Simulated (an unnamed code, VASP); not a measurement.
# C (amorphous carbon): VASP beside the unnamed code

One calculation is typed for both programs; each brings its own data sets. How far apart do they land? The cell is taken from a series of runs on this material, whose earlier steps may have relaxed, scaled, displaced or heated it; both programs get it as it stands.

Method: plane waves, with VASP 6.6.1 beside it; PBE, in the unnamed code.

## Step 1: Set-up

The cell holds 146 atoms: 146 C. Cell: a = 9.671 Å, b = 9.671 Å, c = 9.671 Å, α = 90.0°, β = 90.0°, γ = 90.0°. As first built, before any earlier steps moved the atoms or strained the cell (in the runner's words): 146 atoms (146 C) placed at random at 3.22 g/cm^3, melted at 6000 K for 10 ps at fixed volume with the Tersoff potential (Tersoff, Phys. Rev. B 39, 5566 (1989)). Quenched from 6000 K to 500 K at 100 K/ps and fixed volume, annealed at 2100 K for 50 ps, held 5 ps.

## Step 2: unnamed code: single point, PBE

The unnamed code runs on its default PAW (the set named soft_2) files.

A single point takes one fixed geometry, so differences don't come from the geometry; what else differs is listed under the comparison.

Input file input.yaml:

```yaml
crystal:
  lattice:
    - [9.6713, 0.0, 0.0]
    - [0.0, 9.6713, 0.0]
    - [0.0, 0.0, 9.6713]
  atoms:
    - { symbol: C, position: [0.47454, 0.51279, 0.15322] }
    - { symbol: C, position: [0.81433, 0.33568, 0.61588] }
    - { symbol: C, position: [0.9969, 0.23783, 0.06695] }
    - { symbol: C, position: [0.95413, 0.39768, 0.09946] }
    - { symbol: C, position: [0.60271, 0.47955, 0.92643] }
    - { symbol: C, position: [0.69308, 0.88729, 0.92687] }
    - { symbol: C, position: [0.68934, 0.99265, 0.63389] }
    - { symbol: C, position: [0.85367, 0.60697, 0.95891] }
    - { symbol: C, position: [0.58839, 0.93343, 0.27294] }
    - { symbol: C, position: [0.61458, 0.29283, 0.7412] }
    - { symbol: C, position: [0.72764, 0.33414, 0.10316] }
    - { symbol: C, position: [0.12901, 0.25991, 0.97792] }
    - { symbol: C, position: [0.14386, 0.83535, 0.33839] }
    - { symbol: C, position: [0.7273, 0.65953, 0.03989] }
    - { symbol: C, position: [0.68073, 0.97551, 0.39094] }
    - { symbol: C, position: [0.72379, 0.81639, 0.07067] }
    - { symbol: C, position: [0.36616, 0.52202, 0.68709] }
    - { symbol: C, position: [0.18116, 0.6926, 0.69876] }
    - { symbol: C, position: [0.92638, 0.68601, 0.29874] }
    - { symbol: C, position: [0.20687, 0.89533, 0.88412] }
    - { symbol: C, position: [0.71207, 0.13667, 0.3735] }
    - { symbol: C, position: [0.50217, 0.499, 0.61957] }
    - { symbol: C, position: [0.48214, 0.20073, 0.92172] }
    - { symbol: C, position: [0.27558, 0.3803, 0.71773] }
    - { symbol: C, position: [0.27959, 0.79215, 0.78118] }
    - { symbol: C, position: [0.48429, 0.29296, 0.03969] }
    - { symbol: C, position: [0.35071, 0.68585, 0.8899] }
    - { symbol: C, position: [0.2098, 0.04553, 0.50063] }
    - { symbol: C, position: [0.76463, 0.49398, 0.58124] }
    - { symbol: C, position: [0.74932, 0.11209, 0.66332] }
[... 110 atom lines left out ...]
    - { symbol: C, position: [0.94357, 0.69989, 0.56451] }
    - { symbol: C, position: [0.34194, 0.28528, 0.10761] }
    - { symbol: C, position: [0.55037, 0.6232, 0.22012] }
    - { symbol: C, position: [0.61952, 0.22211, 0.47423] }
    - { symbol: C, position: [0.20331, 0.49357, 0.0889] }
    - { symbol: C, position: [0.73118, 0.4461, 0.42699] }
kpoints:
  mp_grid: { grid: [2, 2, 2] }
hamiltonian:
  xc: pbe
scf:
  occupations: { method: fermi_dirac, width: 0.025 }
output:
  forces: true
  stress: true
  populations: true
  dos:
    method: { smearing: { sigma: 0.1 } }
    de: 0.1
    projected: { site_lists: { C: [C] } }
  eigenvalues: true
  write_density: true
  write_potential: true
  volumetric_format: npy
  elf: true
```

Launch:

```sh
> dft run input.yaml --threads 8 --pin off --max-ram 15872MiB --backend cpu --events-out ev --progress --plain --runs-dir out
```

Numbers of over 12 decimals in the logs are rounded to 6 here.

Log:

```text
Engine: dft, aarch64-unknown-linux-gnu
Pseudopotentials: kind: paw
Pseudopotential: C, paw, valence charge 4, recommended cutoff 420 eV (normal), C.paw
Functional definition: PBE
  parameter kappa = 0.804
  parameter beta = 0.066725
  exchange = pbe_x(kappa = kappa, mu = beta*pi^2/3)
  correlation = pbe_c(beta = beta)
Crystal: 146 atoms, lattice volume = 904.596 Å³
Basis set: ecut = 420 eV, 17773 PW (Γ), exchange–correlation on 144×144×144 points (8 copies of the dense FFT grid, shifted against one another)
Bands: 438, of which v1, the nominal top of the filled ones, is band 292 counted from 1 (291 counted from 0)
Symmetry: 1 space group operations
Space group: P1 (ITA 1), of the structure as read, at distance tolerance 9.7e-5 Å
k-points: 8
Non-local potential: C, projectors of the file, l = 0: 2, l = 1: 2, l = 2: 1
PAW form: soft (Blöchl's): semilocal exchange-correlation on the pseudo side does not see the compensation charge
PAW one-centre angular grid: C, 110 points (default); XC on 64 Gauss nodes
Initial density: superposition of atomic densities (neutral atoms: chi_scale 0, normalization atom), corrected by the library's trained network
Initial wavefunctions: pseudopotential atomic-orbital guess
Functional: x = pbe(κ = 0.804, μ = 0.219515), c = pbe(β = 0.066725)
SCF iter   1: F=—  HF=-36523.875987 eV  |F-HF|=—  |Δ(HF+E_count)|=         —  Δρ=1.64e-2  dr2=4.67e0  ethr=1.77e-3  ⟨swp⟩=6.0  Hψ=14163  notcnv=0  defer=841
preconditioner: auto → Kerker (q_TF=auto, 2.536 Å⁻¹)  [metal: Δε(μ)=0.019 eV  Ē_g=15.756 eV  σ=0.025 eV  W_gap=0.19  n_scr=250 (ndim 8)  ℏωp=29.8 eV  f_vac=0.000  D(μ)=14.92/eV (n_scr^D=80)]
SCF iter   2: F=—  HF=-36523.393303 eV  |F-HF|=—  |Δ(HF+E_count)|=   4.83e-1  Δρ=9.37e-3  dr2=2.13e0  ethr=8.00e-4  ⟨swp⟩=1.1  Hψ=4033  notcnv=0  defer=1078
SCF iter   3: F=—  HF=-36523.002377 eV  |F-HF|=—  |Δ(HF+E_count)|=   3.91e-1  Δρ=2.30e-3  dr2=1.85e-1  ethr=3.65e-4  ⟨swp⟩=2.6  Hψ=3657  notcnv=0  defer=1079
SCF iter   4: F=—  HF=-36522.969918 eV  |F-HF|=—  |Δ(HF+E_count)|=   3.25e-2  Δρ=9.99e-4  dr2=3.60e-2  ethr=3.16e-5  ⟨swp⟩=3.0  Hψ=5091  notcnv=0  defer=1083
SCF iter   5: F=—  HF=-36522.966054 eV  |F-HF|=—  |Δ(HF+E_count)|=   3.86e-3  Δρ=5.03e-4  dr2=6.67e-3  ethr=6.16e-6  ⟨swp⟩=2.9  Hψ=3833  notcnv=0  defer=1083
SCF iter   6: F=—  HF=-36522.965453 eV  |F-HF|=—  |Δ(HF+E_count)|=   6.01e-4  Δρ=1.79e-4  dr2=1.35e-3  ethr=1.14e-6  ⟨swp⟩=3.0  Hψ=3798  notcnv=0  defer=1083
SCF iter   7: F=—  HF=-36522.965348 eV  |F-HF|=—  |Δ(HF+E_count)|=   1.05e-4  Δρ=6.20e-5  dr2=2.42e-4  ethr=2.32e-7  ⟨swp⟩=3.0  Hψ=3954  notcnv=0  defer=1083
SCF iter   8: F=—  HF=-36522.965329 eV  |F-HF|=—  |Δ(HF+E_count)|=   1.95e-5  Δρ=2.35e-5  dr2=3.85e-5  ethr=4.14e-8  ⟨swp⟩=3.0  Hψ=4048  notcnv=0  defer=1083
SCF iter   9: F=—  HF=-36522.966691 eV  |F-HF|=—  |Δ(HF+E_count)|=   1.36e-3  Δρ=9.39e-6  dr2=4.36e-6  ethr=6.59e-9  ⟨swp⟩=2.4  Hψ=4081  notcnv=0  defer=1083
SCF iter  10: F=—  HF=-36522.966690 eV  |F-HF|=—  |Δ(HF+E_count)|=   3.68e-7  Δρ=4.43e-6  dr2=5.55e-7  ethr=7.46e-10  ⟨swp⟩=2.5  Hψ=3934  notcnv=0  defer=1083
SCF iter  11: F=—  HF=-36522.966690 eV  |F-HF|=—  |Δ(HF+E_count)|=   3.87e-8  Δρ=2.17e-6  dr2=1.13e-7  ethr=1.71e-11  ⟨swp⟩=18.8  Hψ=28826  notcnv=0
SCF iter  12: F=-36522.966690 eV  HF=-36522.966690 eV  |F-HF|=1.12e-8  |Δ(HF+E_count)|=   8.96e-9  Δρ=6.12e-7  dr2=1.45e-8  ethr=1.71e-11  ⟨swp⟩=7.0  Hψ=16560  notcnv=0
SCF 1 converged in 12 iterations: F = -36522.966690 eV  dr2 = 1.45e-8
  greatest PAW one-centre occupation: 0.697 electrons in one spin orbital (limit 2), on the C atom at site 74 (counted from 0), in its partial waves of l = 0
SCF converged after 12 iterations
Free energy (F): -36522.966690 eV
Harris-Foulkes:  -36522.966690 eV  (|F-HF|=1.12e-8)
Internal energy: -36522.934601 eV  (E = F + TS)
E sigma→0 (E₀):  -36522.950646 eV
Entropy (-TS):   -0.032089 eV (-0.220 meV/atom)
Fermi energy:    12.502740 eV
--- Per-component energies (eV) ---
  E_band       = 1682.439496
  E_kinetic    = 13432.271159
  E_local      = -12251.661664  (includes V_loc(G=0)·N_el)
  E_nonlocal   = 3953.879356
  E_hartree    = 3152.500188
  E_xc         = -7082.553976
  E_vxc        = -8787.276855  (∫ρ·V_xc dr)
  E_paw        = -14485.042172  (= ΣΔE_a)
  E_vpaw       = -969.773303  (= ΣTr[D̂ρ^β])
  E_aug_tail   = 0.001161  (compensation charges beyond the density's cutoff)
  E_ewald      = -23242.328654
  E_smearing   = -0.032089  (= −TS)
  E_closure    = -0.000000  (closes the sum)
  Σ components = -36522.966690   (vs F -36522.966690, Δ=0.00e0)
--- Forces (eV/Å), atoms counted from 1 ---
  atom   1  C     -0.01772610     0.02297933    -0.01806436
  atom   2  C      0.00205047     0.00059698     0.00119138
  atom   3  C     -0.00020916    -0.00040624    -0.00031102
  atom   4  C      0.00240787    -0.00143507    -0.00023682
  atom   5  C     -0.01221657    -0.00520216     0.00984095
[...]
k-point 7: bands = [... 288 lower, 11.9629, 12.0520, 12.3288, 12.4946, 12.6178, 12.7002, 12.8144, 13.0790, ... 142 higher]
--- Löwdin populations: 146 sites ---
  site symbol       q [e]
     0      C      3.9399
     1      C      3.9544
     2      C      3.9708
     3      C      3.9657
     4      C      3.9842
     5      C      3.9753
     6      C      3.9842
     7      C      3.9803
     8      C      4.0803
     9      C      3.9345
    10      C      3.9790
    11      C      3.9604
    12      C      3.9507
    13      C      3.9693
    14      C      3.9694
    15      C      3.9629
    16      C      3.9723
    17      C      3.9737
    18      C      3.9753
    19      C      3.9720
    20      C      3.9921
    21      C      3.9911
    22      C      3.9814
    23      C      3.9565
[...]
138      C      3.9675
   139      C      3.9683
   140      C      3.9742
   141      C      3.9547
   142      C      3.9486
   143      C      3.9721
   144      C      3.9534
   145      C      3.9538
  spilling = 0.005351 (of n_electrons = 584.000000)
```

It took 1.8 min on 8 threads of Arm Neoverse V2, shared host.

## Step 3: VASP: single point, PBE

The same cell, functional, mesh and smearing now go to VASP, with its own data sets.

Lines of VASP's logs that name or quote its potential files are left out.

Input file INCAR:

```
SYSTEM = C
PREC = Accurate
ENCUT = 600
EDIFF = 1E-06
NELM = 120
ISMEAR = -1
SIGMA = 0.025
LREAL = Auto
ALGO = Normal
GGA = PE
NBANDS = 394
LORBIT = 11
LWAVE = .FALSE.
LCHARG = .FALSE.
ISIF = 2
LASPH = .TRUE.
GGA_COMPAT = .FALSE.
```

Input file POSCAR:

```
C
1.0
    9.6713000000      0.0000000000      0.0000000000
    0.0000000000      9.6713000000      0.0000000000
    0.0000000000      0.0000000000      9.6713000000
C
146
Direct
    0.4745400000      0.5127900000      0.1532200000
    0.8143300000      0.3356800000      0.6158800000
    0.9969000000      0.2378300000      0.0669500000
    0.9541300000      0.3976800000      0.0994600000
    0.6027100000      0.4795500000      0.9264300000
    0.6930800000      0.8872900000      0.9268700000
    0.6893400000      0.9926500000      0.6338900000
    0.8536700000      0.6069700000      0.9589100000
    0.5883900000      0.9334300000      0.2729400000
    0.6145800000      0.2928300000      0.7412000000
    0.7276400000      0.3341400000      0.1031600000
    0.1290100000      0.2599100000      0.9779200000
    0.1438600000      0.8353500000      0.3383900000
    0.7273000000      0.6595300000      0.0398900000
    0.6807300000      0.9755100000      0.3909400000
    0.7237900000      0.8163900000      0.0706700000
    0.3661600000      0.5220200000      0.6870900000
    0.1811600000      0.6926000000      0.6987600000
    0.9263800000      0.6860100000      0.2987400000
    0.2068700000      0.8953300000      0.8841200000
    0.7120700000      0.1366700000      0.3735000000
    0.5021700000      0.4990000000      0.6195700000
    0.4821400000      0.2007300000      0.9217200000
    0.2755800000      0.3803000000      0.7177300000
    0.2795900000      0.7921500000      0.7811800000
    0.4842900000      0.2929600000      0.0396900000
    0.3507100000      0.6858500000      0.8899000000
    0.2098000000      0.0455300000      0.5006300000
    0.7646300000      0.4939800000      0.5812400000
    0.7493200000      0.1120900000      0.6633200000
[... 110 atom lines left out ...]
    0.9435700000      0.6998900000      0.5645100000
    0.3419400000      0.2852800000      0.1076100000
    0.5503700000      0.6232000000      0.2201200000
    0.6195200000      0.2221100000      0.4742300000
    0.2033100000      0.4935700000      0.0889000000
    0.7311800000      0.4461000000      0.4269900000
```

Input file KPOINTS:

```
Automatic mesh
0
Gamma
2 2 2
0 0 0
```

The projector-augmented-wave data sets are C (PBE family, release 64).

Launch:

```sh
> export OMP_NUM_THREADS=3
> mpirun -np 1 vasp_std
```

Log:

```text
[banner, memory and clock lines left out]
running    1 mpi-ranks, on    1 nodes
[...]
Offloading initialized ...    1 GPUs detected
[...]
LDA part: xc-table for (Slater+PW92), standard interpolation
 POSCAR, INCAR and KPOINTS ok, starting setup
[...]
entering main loop
       N       E                     dE             d eps       ncg     rms          rms(c)
DAV:   1     0.224741285974E+04    0.22474E+04   -0.33821E+05  6328   0.162E+03
DAV:   2    -0.107193574889E+04   -0.33193E+04   -0.31308E+04  7472   0.309E+02
DAV:   3    -0.128539239947E+04   -0.21346E+03   -0.20854E+03  7736   0.714E+01
DAV:   4    -0.129087195413E+04   -0.54796E+01   -0.54345E+01  7656   0.112E+01
[...]
DAV:  18    -0.123273665075E+04    0.26284E-04   -0.75669E-04  7456   0.213E-02    0.351E-02
DAV:  19    -0.123273664293E+04    0.78193E-05   -0.10882E-04  7392   0.927E-03    0.751E-03
DAV:  20    -0.123273664321E+04   -0.28575E-06   -0.65182E-06  6728   0.407E-03
   1 F= -.12327366E+04 E0= -.12327206E+04  d E =-.320345E-01
```

From OUTCAR (step 3):

```text
  FREE ENERGIE OF THE ION-ELECTRON SYSTEM (eV)
  ---------------------------------------------------
  free  energy   TOTEN  =     -1232.7366432141 eV

  energy  without entropy=    -1232.7046086848  energy(sigma->0) =    -1232.72062595
```

The run ends at a pressure of 15.01 GPa, with forces up to 0.054 eV/Å.

## Step 4: Side by side

Known differences besides the potentials themselves: the cutoff is 420 eV in the unnamed code and 600 eV in VASP (PREC = Accurate, projectors in real space). Total energies have different zeros and are not compared.

The two programs side by side:

| quantity | unnamed code | VASP | difference |
| --- | --- | --- | --- |
| pressure (GPa) | 14.96 | 15.01 | -0.05 |

The largest component of a force difference here is 41 meV/Å.

## Step 5: What came out

```
r.m.s. force difference (single point, PBE) : 14 meV/Å
```

**Reading.** The r.m.s. force difference is 14 meV/Å (single point, PBE), beyond the 12 meV/Å picked in this series as the mark of a large difference. What causes the difference of the single point, PBE pair stays open here. How closely two codes agree says nothing of how well the functional describes the real material.

[Lines on the potential files, build, host, timing and source positions are cut from VASP's logs without a mark.]

[Logs are printed without paths, hosts, clocks, repeated set-up lines and the standing remarks that a program may print on its own settings, such as how far it seeks lower states.]

[Hosts, paths, dates, database ids (printed as entryN), source tags and the programs' standing remarks are cut or masked in the printed files.]

[VASP runs that did not converge can be left out without a line of their own.]
